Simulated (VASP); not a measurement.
# LaBi3 (Pm-3m) in VASP: further runs, part 3 of 3

VASP 6.6.1. Earlier steps stand in the parts before.

### Step 5. Single point, PBEsol

This run uses another cell than the first one, of 30.68 Å³/atom.

INCAR

```
SYSTEM = LaBi3
ALGO     = Normal         ! electronic algorithm
EDIFF    = 1E-7           ! SCF threshold, eV
ENCUT    = 520            ! plane-wave cutoff, eV
GGA      = PS             ! functional
ISIF     = 2              ! what is computed and relaxed
ISMEAR   = -1             ! smearing method
LASPH    = .TRUE.         ! aspherical terms in the spheres
LCHARG   = .FALSE.        ! write CHGCAR
LREAL    = .FALSE.        ! projectors in reciprocal space
LWAVE    = .FALSE.        ! write WAVECAR
NBANDS   = 36             ! bands
NELM     = 80             ! most SCF steps
PREC     = Accurate       ! precision mode
SIGMA    = 0.15           ! smearing width, eV
```

KPOINTS

```
k-points
0
G
  5 5 5
  0 0 0
```

POSCAR

```
LaBi3
1.0
    4.9696394037      0.0000000000      0.0000000000
    0.0000000000      4.9696394037      0.0000000000
    0.0000000000      0.0000000000      4.9696394037
La Bi
1 3
Direct
    0.0000000000      0.0000000000      0.0000000000
    0.5000000000      0.0000000000      0.5000000000
    0.0000000000      0.5000000000      0.5000000000
    0.5000000000      0.5000000000      0.0000000000
```

Potentials or basis: VASP PAW PBE potentials, release 64 (La, Bi_d).

Command:

```console
> cat potpaw_PBE.64/La/POTCAR potpaw_PBE.64/Bi_d/POTCAR > POTCAR
> mpirun -np 1 vasp_std > vasp.out
```

OUTCAR:

```text
SYSTEM = LaBi3
   EDIFF = 1E-7
   ENCUT = 520
   GGA = PS
   ISIF = 2
   ISMEAR = -1
   LASPH = .TRUE.
   LREAL = .FALSE.
   NELM = 80
   PREC = Accurate

 ion  position               nearest neighbor table
   1  0.000  0.000  0.000-   2 3.51   3 3.51   4 3.51   2 3.51   3 3.51   3 3.51   4 3.51   3 3.51
                             2 3.51   4 3.51   2 3.51   4 3.51
   2  0.500  0.000  0.500-   1 3.51   3 3.51   4 3.51   1 3.51   4 3.51   3 3.51   4 3.51   4 3.51
                             1 3.51   3 3.51   1 3.51   3 3.51
   3  0.000  0.500  0.500-   1 3.51   2 3.51   4 3.51   1 3.51   4 3.51   1 3.51   2 3.51   1 3.51
                             2 3.51   4 3.51   4 3.51   2 3.51
   4  0.500  0.500  0.000-   1 3.51   2 3.51   3 3.51   2 3.51   3 3.51   1 3.51   2 3.51   2 3.51
                             1 3.51   3 3.51   3 3.51   1 3.51

  LATTYP: Found a simple cubic cell.
 ALAT       =     4.9696394037

  Lattice vectors:

 A1 = (   4.9696394037,   0.0000000000,   0.0000000000)
 A2 = (   0.0000000000,   4.9696394037,   0.0000000000)
 A3 = (   0.0000000000,   0.0000000000,   4.9696394037)

Analysis of symmetry for initial positions (statically):
=====================================================================
 Subroutine PRICEL returns:
 Original cell was already a primitive cell.

 Routine SETGRP: Setting up the symmetry group for a
 simple cubic supercell.

 Subroutine GETGRP returns: Found 48 space group operations
 (whereof 48 operations were pure point group operations)
 out of a pool of 48 trial point group operations.

The static configuration has the point symmetry O_h .

Analysis of symmetry for dynamics (positions and initial velocities):
=====================================================================
 Subroutine PRICEL returns:
 Original cell was already a primitive cell.

 Routine SETGRP: Setting up the symmetry group for a
 simple cubic supercell.

 Subroutine GETGRP returns: Found 48 space group operations
 (whereof 48 operations were pure point group operations)
 out of a pool of 48 trial point group operations.

The dynamic configuration has the point symmetry O_h .

 Subroutine INISYM returns: Found 48 space group operations
 (whereof 48 operations are pure point group operations),
 and found     1 'primitive' translations

----------------------------------------------------------------------------------------

                                     Primitive cell

  volume of cell :     122.7368

  direct lattice vectors                    reciprocal lattice vectors
     4.969639404  0.000000000  0.000000000     0.201221843  0.000000000  0.000000000
     0.000000000  4.969639404  0.000000000     0.000000000  0.201221843  0.000000000
     0.000000000  0.000000000  4.969639404     0.000000000  0.000000000  0.201221843

  length of vectors
     4.969639404  4.969639404  4.969639404     0.201221843  0.201221843  0.201221843

  position of ions in fractional coordinates (direct lattice)
     0.000000000  0.000000000  0.000000000
     0.500000000  0.000000000  0.500000000
     0.000000000  0.500000000  0.500000000
     0.500000000  0.500000000  0.000000000

  ion indices of the primitive-cell ions
   primitive index   ion index
                 1           1
                 2           2
[... 27 lines left out ...]
 Found     10 irreducible k-points:

 Following reciprocal coordinates:
            Coordinates               Weight
  0.000000  0.000000  0.000000      1.000000
  0.200000  0.000000  0.000000      6.000000
  0.400000  0.000000  0.000000      6.000000
  0.200000  0.200000  0.000000     12.000000
  0.400000  0.200000  0.000000     24.000000
  0.400000  0.400000  0.000000     12.000000
  0.200000  0.200000  0.200000      8.000000
  0.400000  0.200000  0.200000     24.000000
  0.400000  0.400000  0.200000     24.000000
  0.400000  0.400000  0.400000      8.000000
   k-points           NKPTS =     10   k-points in BZ     NKDIM =     10   number of bands    NBANDS=     36
   number of dos      NEDOS =    301   number of ions     NIONS =      4
   total plane-waves  NPLWV =  64000
   dimension x,y,z NGX =    40 NGY =   40 NGZ =   40
   dimension x,y,z NGXF=    80 NGYF=   80 NGZF=   80
   ions per type =               1   3
   NGX,Y,Z   is equivalent  to a cutoff of  13.38, 13.38, 13.38 a.u.
   NGXF,Y,Z  is equivalent  to a cutoff of  26.76, 26.76, 26.76 a.u.
 SYSTEM =  LaBi3
   PREC   = accura    normal or accurate (medium, high low for compatibility)
   ISTART =      0    job   : 0-new  1-cont  2-samecut
   ICHARG =      2    charge: 1-file 2-atom 10-const
   ISPIN  =      1    spin polarized calculation?
   LNONCOLLINEAR =      F non collinear calculations
   LSORBIT =      F    spin-orbit coupling
   LASPH  =      T    aspherical Exc in radial PAW
   ENCUT  =  520.0 eV  38.22 Ry    6.18 a.u.   9.24  9.24  9.24*2*pi/ulx,y,z
   NELM   =     80;   NELMIN=  2; NELMDL= -5     # of ELM steps
   EDIFF  = 0.1E-06   stopping-criterion for ELM
   LREAL  =      F    real-space projection
   EDIFFG = 0.1E-05   stopping-criterion for IOM
   NSW    =      0    number of steps for IOM
   IBRION =     -1    ionic relax: 0-MD 1-quasi-New 2-CG
   NFREE  =      0    steps in history (QN), initial steepest desc. (CG)
   ISIF   =      2    stress and relaxation
   ISYM   =      2    0-nonsym 1-usesym 2-fastsym
   POTIM  = 0.5000    time-step for ionic-motion
   TEBEG  =    0.0;   TEEND  =   0.0 temperature during run
   PSTRESS=    0.0 pullay stress
   NELECT =      56.0000    total number of electrons
   NUPDOWN=      -1.0000    fix difference up-down
   EMIN   =  10.00;   EMAX   =-10.00  energy-range for DOS
   EFERMI =   0.00;   METHOD = LEGACY
   ISMEAR =    -1;   SIGMA  =   0.15  broadening in eV -4-tet -1-fermi 0-gaus
   EFERMI_NEDOS =   21; number of points for ismear=-14 and -15
   IALGO  =     38    algorithm
   IMIX   =      4    mixing-type and parameters
     AMIX     =   0.40;   BMIX     =  1.00
     AMIX_MAG =   1.60;   BMIX_MAG =  1.00
  volume/ion in A,a.u.               =      30.68       207.07
  Fermi-wavevector in a.u.,A,eV,Ry     =   1.260316  2.381651 21.611430  1.588395
  Thomas-Fermi vector in A             =   2.393831
   LORBIT       =      0    0 simple, 1 ext, 2 COOP (PROOUT), +10 PAW based schemes
   GGA     = PS    functional components
   LHFCALC =     F    Hartree Fock is set to
   AEXX    =    0.0000 exact exchange contribution
   IVDW    =     0    specifies the selected vdW correction
   LEPSILON=     F    determine dielectric tensor
   LRPA    =     F    only Hartree local field effects (RPA)
 non-spin polarized calculation
  energy-cutoff  :      520.00
  volume of cell :      122.74
 maximum number of plane-waves:      3322
 NGX is ok and might be reduce to    40
   NGX = 19   NGY = 19   NGZ = 19

 number of electron      55.9999998 magnetization

 Free energy of the ion-electron system (eV)
  ---------------------------------------------------
  ext. energy  EPLUGINS =         0.00000000
  ---------------------------------------------------
  free energy    TOTEN  =       -20.77921225 eV

  energy without entropy =      -20.61941581  energy(sigma->0) =      -20.69931403

 E-fermi :   8.4984     XC(G=0): -10.4859

 val. band max:        8.3523601629   @ k =   0.0000   0.0000   0.0000
 cond. band min:       8.5160717275   @ k =   0.4000   0.2000   0.0000
 fundamental gap:      0.1637115646
 Fermi energy:         8.4983956761

 k-point     1 :       0.0000    0.0000    0.0000
  band No.  band energies     occupation
      1     -24.5693      2.00000
      2     -14.2623      2.00000
      3     -14.2606      2.00000
      4     -14.2606      2.00000
      5     -14.2606      2.00000
      6     -14.1371      2.00000
[... 379 lines left out ...]
     35      10.5329      0.00000
     36      10.6682      0.00000

------------------------ aborting loop because EDIFF is reached ----------------------------------------

  FORCE on cell =-STRESS in cart. coord.  units (eV):
  Direction    XX          YY          ZZ          XY          YZ          ZX
  --------------------------------------------------------------------------------------
  -------------------------------------------------------------------------------------
  Total       -0.8579569     -0.8579569     -0.8579569     -0.0000000      0.0000000     -0.0000000
  in kB      -11.1995719    -11.1995719    -11.1995719     -0.0000000      0.0000000     -0.0000000
  external PRESSURE =     -11.1995719 kB  Pullay stress =       0.0000000 kB

 VOLUME and BASIS-vectors are now :
 -----------------------------------------------------------------------------
  energy-cutoff  :      520.00
  volume of cell :      122.74
      direct lattice vectors                 reciprocal lattice vectors
     4.969639404  0.000000000  0.000000000     0.201221843  0.000000000  0.000000000
     0.000000000  4.969639404  0.000000000     0.000000000  0.201221843  0.000000000
     0.000000000  0.000000000  4.969639404     0.000000000  0.000000000  0.201221843

 POSITION                                       TOTAL-FORCE (eV/Angst)
 -----------------------------------------------------------------------------------
      0.00000      0.00000      0.00000         0.000000      0.000000      0.000000
      2.48482      0.00000      2.48482         0.000000      0.000000      0.000000
      0.00000      2.48482      2.48482         0.000000      0.000000      0.000000
      2.48482      2.48482      0.00000         0.000000      0.000000      0.000000
 -----------------------------------------------------------------------------------
    total drift:                               -0.000000     -0.000000     -0.000000

  FREE ENERGIE OF THE ION-ELECTRON SYSTEM (eV)
  ---------------------------------------------------
  free  energy   TOTEN  =       -20.7792122489 eV

  energy  without entropy=      -20.6194158144  energy(sigma->0) =      -20.69931403
```

It took 61 s on 1 thread of Intel Xeon Platinum 8275CL at 3.00GHz (Skylake/Cascade Lake), shared host; peak memory 0.26 GiB.

Results:

```
Free energy            : -20.7792 eV
Pressure               : -1.1 GPa
Band gap on the k mesh : zero (bands 28 and 29 overlap by 1.57 eV)
```

Caveat: the PAW data sets were made with another functional, which shifts forces and pressure a little; spin-orbit coupling is left out, which moves the levels of the heavy elements.

### Step 6. Single point, PBEsol

This run uses another cell than the first one, of 31.47 Å³/atom.

INCAR

```
PREC = Accurate
ENCUT = 520
EDIFF = 1E-7
ISMEAR = -1
SIGMA = 0.15
LREAL = F
LASPH = T
NELM = 100
ALGO = Normal
ISIF = 2
LWAVE = F
LCHARG = T
GGA = PS
LELF = T
LVHAR = T
NBANDS = 36
```

KPOINTS

```
Automatic mesh
0
Gamma
  5 5 5
```

POSCAR

```
LaBi3
1.0
    5.0117570000      0.0000000000      0.0000000000
    0.0000000000      5.0117570000      0.0000000000
    0.0000000000      0.0000000000      5.0117570000
La Bi
1 3
Direct
    0.0000000000      0.0000000000      0.0000000000
    0.5000000000      0.0000000000      0.5000000000
    0.0000000000      0.5000000000      0.5000000000
    0.5000000000      0.5000000000      0.0000000000
```

Potentials or basis: VASP PAW PBE potentials, release 64 (La, Bi_d).

Command:

```console
> cat potpaw_PBE.64/La/POTCAR potpaw_PBE.64/Bi_d/POTCAR > POTCAR
> mpirun -np 1 vasp_std > vasp.out
```

Wall time 70 s (1 thread of Intel Xeon Platinum 8275CL at 3.00GHz (Skylake/Cascade Lake), shared host); peak memory 0.26 GiB.

The run converged. Its results:

* Free energy: -20.7455 eV
* Pressure: -2.4 GPa
* Band gap on the k mesh: zero (bands 28 and 29 overlap by 1.51 eV)

Levels at points of the mesh, in eV from the Fermi level:
| k point | band 25 | band 26 | band 27 | band 28 | band 29 | band 30 | band 31 | band 32 |
| --- | --- | --- | --- | --- | --- | --- | --- | --- |
| (0.00, 0.00, 0.00) | -3.41 | -0.13 | -0.13 | -0.13 | 0.80 | 0.80 | 1.27 | 1.27 |

Caveat: the PAW data sets were made with another functional, which shifts forces and pressure a little; spin-orbit coupling is left out, which moves the levels of the heavy elements.

### Step 7. Summary

| cell | gap on the mesh (eV) | pressure (GPa) |
| --- | --- | --- |
| a = 4.839 Å, 4 atoms | none | 4.1 |
| a = 4.883 Å, 4 atoms | none | 2.1 |
| a = 4.927 Å, 4 atoms | none | 0.4 |
| a = 4.970 Å, 4 atoms | none | -1.1 |
| a = 5.012 Å, 4 atoms | none | -2.4 |

Alike in all rows: task single point; level PBEsol; potentials or basis VASP PAW PBE potentials, release 64 (La, Bi_d); no spin polarisation; k mesh 5 × 5 × 5; cutoff (eV) 520; smearing fermi-dirac 0.15 eV.

Caveats: the PAW data sets were made with another functional, which shifts forces and pressure a little; spin-orbit coupling is left out, which moves the levels of the heavy elements; the cell stands under pressure (at least some runs).

Absolute energies hang on the potentials; compare differences alone.

The gap in the log of VASP goes by the Fermi energy; the results here count the filled bands.